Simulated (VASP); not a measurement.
# MnO (Manganosite) (Fm-3m) in VASP: a series of runs

The runs below take MnO (Manganosite) through single point, relaxation of cell and atoms, with PBE.

Program: VASP 6.6.1. These are calculated values, not measurements. Logs are shortened: lines on timing, memory, paths and dates and some standing lists are left out, and cuts for length are marked.

## Step 1: The crystal as given

Symmetry: Fm-3m, No. 225, cubic system. The conventional cell has a = 4.441 Å, b = 4.441 Å, c = 4.441 Å, α = 90.00°, β = 90.00°, γ = 90.00°. Mn (site symmetry m-3m) has 6 O at 2.22 Å as nearest neighbours. O (site symmetry m-3m) is surrounded by 6 Mn at 2.22 Å.

## Step 2: Single point, PBE, collinear spin, typed start

File INCAR:

```
PREC = Accurate
ENCUT = 520
EDIFF = 1E-6
ISMEAR = 0
SIGMA = 0.1
LREAL = F
LASPH = T
NELM = 150
ALGO = Normal
ISIF = 2
LWAVE = F
LCHARG = F
ISPIN = 2
MAGMOM = 4.47 0.26
LORBIT = 11
LMAXMIX = 4
GGA = PE
NBANDS = 20
```

File KPOINTS:

```
regular mesh
0
Gamma
  14 14 14
```

File POSCAR:

```
MnO
1.0
    0.0000000000      2.2205571392      2.2205571392
    2.2205571392      0.0000000000      2.2205571392
    2.2205571392      2.2205571392      0.0000000000
Mn O
1 1
Direct
    0.0000000000      0.0000000000      0.0000000000
    0.5000000000      0.5000000000      0.5000000000
```

Potentials or basis: VASP PAW PBE potentials, release 64 (Mn_pv, O).

Command:

```console
cat potpaw_PBE.64/Mn_pv/POTCAR potpaw_PBE.64/O/POTCAR > POTCAR
mpirun -np 1 vasp_std > vasp.out
```

OUTCAR:

```text
PREC = Accurate
   ENCUT = 520
   EDIFF = 1E-6
   ISMEAR = 0
   LREAL = F
   LASPH = T
   NELM = 150
   ISIF = 2
   ISPIN = 2
   LORBIT = 11
   GGA = PE

 ion  position               nearest neighbor table
   1  0.000  0.000  0.000-   2 2.22   2 2.22   2 2.22   2 2.22   2 2.22   2 2.22
   2  0.500  0.500  0.500-   1 2.22   1 2.22   1 2.22   1 2.22   1 2.22   1 2.22

  LATTYP: Found a face centered cubic cell.
 ALAT       =     4.4411142784

  Lattice vectors:

 A1 = (   0.0000000000,   2.2205571392,   2.2205571392)
 A2 = (   2.2205571392,   0.0000000000,   2.2205571392)
 A3 = (   2.2205571392,   2.2205571392,   0.0000000000)

Analysis of symmetry for initial positions (statically):
=====================================================================
 Subroutine PRICEL returns:
 Original cell was already a primitive cell.

 Routine SETGRP: Setting up the symmetry group for a
 face centered cubic supercell.

 Subroutine GETGRP returns: Found 48 space group operations
[... 9 lines left out ...]

 Routine SETGRP: Setting up the symmetry group for a
 face centered cubic supercell.

 Subroutine GETGRP returns: Found 48 space group operations
 (whereof 48 operations were pure point group operations)
 out of a pool of 48 trial point group operations.

The dynamic configuration has the point symmetry O_h .

Analysis of structural, dynamic, and magnetic symmetry:
=====================================================================
 Subroutine PRICEL returns:
 Original cell was already a primitive cell.

 Routine SETGRP: Setting up the symmetry group for a
 face centered cubic supercell.

 Subroutine GETGRP returns: Found 48 space group operations
 (whereof 48 operations were pure point group operations)
 out of a pool of 48 trial point group operations.

The overall configuration has the point symmetry O_h .

 Subroutine INISYM returns: Found 48 space group operations
[... 5 lines left out ...]
                                     Primitive cell

  volume of cell :      21.8986

  direct lattice vectors                    reciprocal lattice vectors
     0.000000000  2.220557139  2.220557139    -0.225168716  0.225168716  0.225168716
     2.220557139  0.000000000  2.220557139     0.225168716 -0.225168716  0.225168716
     2.220557139  2.220557139  0.000000000     0.225168716  0.225168716 -0.225168716

  length of vectors
     3.140342022  3.140342022  3.140342022     0.390003657  0.390003657  0.390003657

  position of ions in fractional coordinates (direct lattice)
     0.000000000  0.000000000  0.000000000
[... 91 lines left out ...]
   EMIN   =  10.00;   EMAX   =-10.00  energy-range for DOS
   EFERMI =   0.00;   METHOD = LEGACY
   ISMEAR =     0;   SIGMA  =   0.10  broadening in eV -4-tet -1-fermi 0-gaus
   EFERMI_NEDOS =   21; number of points for ismear=-14 and -15
   IALGO  =     38    algorithm
   IMIX   =      4    mixing-type and parameters
     AMIX     =   0.40;   BMIX     =  1.00
     AMIX_MAG =   1.60;   BMIX_MAG =  1.00
  volume/ion in A,a.u.               =      10.95        73.89
  Fermi-wavevector in a.u.,A,eV,Ry     =   1.561424  2.950663 33.171599  2.438044
  Thomas-Fermi vector in A             =   2.664491
   LORBIT       =     11    0 simple, 1 ext, 2 COOP (PROOUT), +10 PAW based schemes
   GGA     = PE    functional components
   LHFCALC =     F    Hartree Fock is set to
   AEXX    =    0.0000 exact exchange contribution
   IVDW    =     0    specifies the selected vdW correction
   LEPSILON=     F    determine dielectric tensor
   LRPA    =     F    only Hartree local field effects (RPA)
 spin polarized calculation
 Gauss-broadening in eV      SIGMA  =   0.10
  energy-cutoff  :      520.00
  volume of cell :       21.90
 maximum number of plane-waves:       609
   NGX = 11   NGY = 11   NGZ = 11

 number of electron      18.9999992 magnetization       4.7525291

 Free energy of the ion-electron system (eV)
  ---------------------------------------------------
  ext. energy  EPLUGINS =         0.00000000
  ---------------------------------------------------
  free energy    TOTEN  =       -16.40472404 eV

  energy without entropy =      -16.39964502  energy(sigma->0) =      -16.40218453

 E-fermi :   7.5825     XC(G=0): -11.8828

 val. band max:        7.5745636814   @ k =   0.2857   0.2143   0.0000
 cond. band min:       7.5848417226   @ k =  -0.2143   0.2857   0.0714
 fundamental gap:      0.0102780412
 Fermi energy:         7.5824841565

 spin component 1

 k-point     1 :       0.0000    0.0000    0.0000
  band No.  band energies     occupation
      1     -42.7938      1.00000
      2     -42.7938      1.00000
      3     -42.7938      1.00000
      4     -12.7221      1.00000
      5       3.8131      1.00000
      6       3.8131      1.00000
[... 541 lines left out ...]
     19      29.8199      0.00000
     20      32.6723      0.00000

 [... further k-points ...]

 spin component 2

 k-point     1 :       0.0000    0.0000    0.0000
  band No.  band energies     occupation
      1     -38.1435      1.00000
      2     -38.1435      1.00000
      3     -38.1435      1.00000
      4     -12.2844      1.00000
      5       4.1953      1.00000
      6       4.1953      1.00000
[... 541 lines left out ...]
     19      31.2660      0.00000
     20      34.1387      0.00000

 [... further k-points ...]
[... 5 lines left out ...]
  --------------------------------------------------------------------------------------
  -------------------------------------------------------------------------------------
  Total        0.0236622      0.0236622      0.0236622      0.0000000      0.0000000     -0.0000000
  in kB        1.7312127      1.7312127      1.7312127      0.0000000      0.0000000     -0.0000000
  external PRESSURE =       1.7312127 kB  Pullay stress =       0.0000000 kB

 VOLUME and BASIS-vectors are now :
 -----------------------------------------------------------------------------
  energy-cutoff  :      520.00
  volume of cell :       21.90
      direct lattice vectors                 reciprocal lattice vectors
     0.000000000  2.220557139  2.220557139    -0.225168716  0.225168716  0.225168716
     2.220557139  0.000000000  2.220557139     0.225168716 -0.225168716  0.225168716
     2.220557139  2.220557139  0.000000000     0.225168716  0.225168716 -0.225168716

 POSITION                                       TOTAL-FORCE (eV/Angst)
 -----------------------------------------------------------------------------------
      0.00000      0.00000      0.00000        -0.000000     -0.000000     -0.000000
      2.22056      2.22056      2.22056         0.000000      0.000000      0.000000
 -----------------------------------------------------------------------------------
    total drift:                                0.000000     -0.000000     -0.000000

  FREE ENERGIE OF THE ION-ELECTRON SYSTEM (eV)
  ---------------------------------------------------
  free  energy   TOTEN  =       -16.4047240357 eV

  energy  without entropy=      -16.3996450249  energy(sigma->0) =      -16.40218453

 total charge

# of ion       s       p       d       tot
------------------------------------------
    1        0.204   6.177   4.977  11.357
    2        1.561   3.415   0.000   4.976
--------------------------------------------------
tot          1.765   9.592   4.977  16.334

 magnetization (x)

# of ion       s       p       d       tot
------------------------------------------
    1        0.034   0.026   4.258   4.318
    2        0.030   0.169   0.000   0.200
--------------------------------------------------
tot          0.065   0.195   4.258   4.518
```

OSZICAR:

```text
N       E                     dE             d eps       ncg     rms          rms(c)
DAV:   1     0.172747646039E+03    0.17275E+03   -0.10359E+04  8376   0.112E+03
DAV:   2    -0.999794001689E+01   -0.18275E+03   -0.16973E+03  8572   0.330E+02
DAV:   3    -0.186957591368E+02   -0.86978E+01   -0.86092E+01  9428   0.776E+01
DAV:   4    -0.187616673946E+02   -0.65908E-01   -0.65893E-01  9472   0.696E+00
DAV:   5    -0.187622351952E+02   -0.56780E-03   -0.56779E-03  9380   0.649E-01    0.138E+01
DAV:   6    -0.166448053446E+02    0.21174E+01   -0.92853E+00 11300   0.331E+01    0.124E+01
DAV:   7    -0.164171698250E+02    0.22764E+00   -0.11773E+00  9520   0.149E+01    0.757E+00
DAV:   8    -0.164142923640E+02    0.28775E-02   -0.11412E-01  9152   0.247E+00    0.454E+00
DAV:   9    -0.164020867804E+02    0.12206E-01   -0.28347E-02  8944   0.187E+00    0.113E+00
DAV:  10    -0.164045476621E+02   -0.24609E-02   -0.57920E-03  8736   0.881E-01    0.175E-01
DAV:  11    -0.164046880290E+02   -0.14037E-03   -0.62022E-04  9552   0.215E-01    0.645E-02
DAV:  12    -0.164047089283E+02   -0.20899E-04   -0.20659E-05  9196   0.507E-02    0.305E-02
DAV:  13    -0.164047183721E+02   -0.94438E-05   -0.61428E-06  9464   0.231E-02    0.311E-02
DAV:  14    -0.164047239445E+02   -0.55724E-05   -0.35897E-06  9144   0.170E-02    0.535E-03
DAV:  15    -0.164047240357E+02   -0.91136E-07   -0.21275E-07  4848   0.380E-03
   1 F= -.16404724E+02 E0= -.16402185E+02  d E =-.507901E-02  mag=     4.7526
```

stdout:

```text
POSCAR found type information on POSCAR MnO
 POSCAR found :  2 types and       2 ions
 scaLAPACK will be used
 LDA part: xc-table for (Slater+PW92), standard interpolation
 POSCAR, INCAR and KPOINTS ok, starting setup
 FFT: planning ... GRIDC
 FFT: planning ... GRID_SOFT
 FFT: planning ... GRID
 WAVECAR not read
 entering main loop
```

It took 38 s on 1 thread of Intel Xeon Platinum 8488C (Sapphire Rapids), shared host; peak memory 0.19 GiB.

Results:

| Item | Value |
| --- | --- |
| Free energy | -16.4047 eV |
| Pressure | 0.2 GPa |
| Band gap on the k mesh | none (metal or under the smearing width) |
| Net moment | 4.75 μB per cell |
| Site moments | Mn +4.32; O +0.20 μB |
| Valence electrons inside the program's atomic spheres | Mn 11.36; O 4.98 |

Caveat: a cell with one magnetic atom can't hold antiferromagnetic order, which such compounds often take; semilocal functionals often make such compounds metallic where correlation or magnetic order opens a gap, which also shifts bond lengths.

## Step 3: Relaxation of cell and atoms, PBE, collinear spin, typed start

This run uses another cell than the first one, of 10.99 Å³/atom, 1.003 times its volume.

File INCAR:

```
  PREC = Accurate
  ENCUT = 600
  EDIFF = 1E-6
  ISMEAR = 0
  SIGMA = 0.1
  LREAL = F
  LASPH = T
  NELM = 150
  ALGO = Normal
  ISIF = 3
  LWAVE = F
  LCHARG = F
  ISPIN = 2
  MAGMOM = 4.47 0.26
  LORBIT = 11
  LMAXMIX = 4
  GGA = PE
  IBRION = 2
  NSW = 100
  EDIFFG = -0.005
```

KPOINTS is that of step 2.

File POSCAR:

```
MnO
1.0
    0.0000000000      2.2230000000      2.2230000000
    2.2230000000      0.0000000000      2.2230000000
    2.2230000000      2.2230000000      0.0000000000
Mn O
1 1
Direct
    0.0000000000      0.0000000000      0.0000000000
    0.5000000000      0.5000000000      0.5000000000
```

Potentials or basis: VASP PAW PBE potentials, release 64 (Mn_pv, O).

Command:

```console
cat potpaw_PBE.64/Mn_pv/POTCAR potpaw_PBE.64/O/POTCAR > POTCAR
mpirun -np 1 vasp_std > vasp.out
```

OUTCAR:

```text
PREC = Accurate
   ENCUT = 600
   EDIFF = 1E-6
   ISMEAR = 0
   LREAL = F
   LASPH = T
   NELM = 150
   ISIF = 3
   ISPIN = 2
   LORBIT = 11
   GGA = PE
   IBRION = 2
   NSW = 100
   EDIFFG = -0.005

 ion  position               nearest neighbor table
   1  0.000  0.000  0.000-   2 2.22   2 2.22   2 2.22   2 2.22   2 2.22   2 2.22
   2  0.500  0.500  0.500-   1 2.22   1 2.22   1 2.22   1 2.22   1 2.22   1 2.22

  LATTYP: Found a face centered cubic cell.
 ALAT       =     4.4460000000

  Lattice vectors:

 A1 = (   0.0000000000,   2.2230000000,   2.2230000000)
 A2 = (   2.2230000000,   0.0000000000,   2.2230000000)
 A3 = (   2.2230000000,   2.2230000000,   0.0000000000)

Analysis of symmetry for initial positions (statically):
=====================================================================
 Subroutine PRICEL returns:
 Original cell was already a primitive cell.

 Routine SETGRP: Setting up the symmetry group for a
 face centered cubic supercell.

[... 690 lines left out ...]
     14      22.2167      0.00000
[... 403 lines left out ...]
      4     -11.7759      1.00000
      5       1.7110      1.00000
      6       3.2736      1.00000
      7       3.4494      1.00000
      8       8.0079      0.00000
      9       9.2449      0.00000
     10       9.2472      0.00000
     11       9.6116      0.00000
     12       9.7576      0.00000
     13      12.0396      0.00000
     14      19.4348      0.00000
     15      21.6921      0.00000

 [... further k-points ...]
[... 5 lines left out ...]
  --------------------------------------------------------------------------------------
  -------------------------------------------------------------------------------------
  Total        0.0070848      0.0070848      0.0070848      0.0000000      0.0000000     -0.0000000
  in kB        0.5186728      0.5186728      0.5186728      0.0000000      0.0000000     -0.0000000
  external PRESSURE =       0.5186728 kB  Pullay stress =       0.0000000 kB

 VOLUME and BASIS-vectors are now :
 -----------------------------------------------------------------------------
  energy-cutoff  :      600.00
  volume of cell :       21.88
      direct lattice vectors                 reciprocal lattice vectors
     0.000000000  2.220097149  2.220097149    -0.225215370  0.225215370  0.225215370
     2.220097149 -0.000000000  2.220097149     0.225215370 -0.225215370  0.225215370
     2.220097149  2.220097149 -0.000000000     0.225215370  0.225215370 -0.225215370

 POSITION                                       TOTAL-FORCE (eV/Angst)
 -----------------------------------------------------------------------------------
      0.00000      2.22010      2.22010        -0.000000      0.000000      0.000000
      2.22010      2.22010      2.22010         0.000000     -0.000000     -0.000000
 -----------------------------------------------------------------------------------
    total drift:                               -0.000000     -0.000000      0.000000

  FREE ENERGIE OF THE ION-ELECTRON SYSTEM (eV)
  ---------------------------------------------------
  free  energy   TOTEN  =       -16.4067357867 eV

  energy  without entropy=      -16.4016649484  energy(sigma->0) =      -16.40420037

 reached required accuracy - stopping structural energy minimisation

 total charge

# of ion       s       p       d       tot
------------------------------------------
    1        0.204   6.177   4.977  11.358
    2        1.558   3.417   0.000   4.975
--------------------------------------------------
tot          1.761   9.594   4.977  16.333

 magnetization (x)

# of ion       s       p       d       tot
------------------------------------------
    1        0.034   0.026   4.257   4.317
    2        0.030   0.169   0.000   0.200
--------------------------------------------------
tot          0.065   0.195   4.257   4.517
```

OSZICAR:

```text
N       E                     dE             d eps       ncg     rms          rms(c)
DAV:   1     0.173320648625E+03    0.17332E+03   -0.12077E+04  6248   0.165E+03
DAV:   2    -0.101208350225E+02   -0.18344E+03   -0.17361E+03  6856   0.411E+02
[... 16 lines left out ...]
DAV:   2    -0.164066664588E+02    0.38901E-02   -0.92518E-03  6289   0.141E+00    0.509E-01
DAV:   3    -0.164067833009E+02   -0.11684E-03   -0.90450E-04  6338   0.327E-01    0.166E-01
DAV:   4    -0.164067541142E+02    0.29187E-04   -0.22879E-05  6359   0.480E-02    0.801E-02
DAV:   5    -0.164067369398E+02    0.17174E-04   -0.24831E-05  6422   0.558E-02    0.276E-02
DAV:   6    -0.164067356647E+02    0.12751E-05   -0.50346E-06  6380   0.238E-02    0.314E-03
DAV:   7    -0.164067357867E+02   -0.12200E-06   -0.30887E-07  3701   0.665E-03
   2 F= -.16406736E+02 E0= -.16404200E+02  d E =-.811481E-04  mag=     4.7516
```

Run time: 84 s. Hardware: 1 thread of Intel Xeon Platinum 8488C (Sapphire Rapids), shared host; peak memory 0.22 GiB.

Results:

| Property | Result |
| --- | --- |
| Free energy | -16.4067 eV |
| Relaxed volume | 10.94 Å³/atom |
| Relaxed cell | a = 3.140 Å, b = 3.140 Å, c = 3.140 Å, α = 60.00°, β = 60.00°, γ = 60.00° |
| Space group after relaxing (to 0.05 Å) | Fm-3m (No. 225) |
| Energy gained by relaxing | 0.0 meV/atom |
| Ionic steps | 2 |
| Pressure after relaxing | 0.1 GPa |
| Band gap on the k mesh | none (metal or under the smearing width) |
| Net moment | 4.75 μB per cell |
| Site moments | Mn +4.32; O +0.20 μB |
| Valence electrons inside the program's atomic spheres | Mn 11.36; O 4.97 |

Final structure:
```yaml
crystal:
  lattice:
    - [0.00000, 2.22010, 2.22010]
    - [2.22010, 0.00000, 2.22010]
    - [2.22010, 2.22010, 0.00000]
  atoms:
    - { symbol: Mn, position: [0.00000, 0.00000, 0.00000] }
    - { symbol: O, position: [0.50000, 0.50000, 0.50000] }
```

Caveat: a cell with one magnetic atom can't hold antiferromagnetic order, which such compounds often take; semilocal functionals often make such compounds metallic where correlation or magnetic order opens a gap, which also shifts bond lengths.
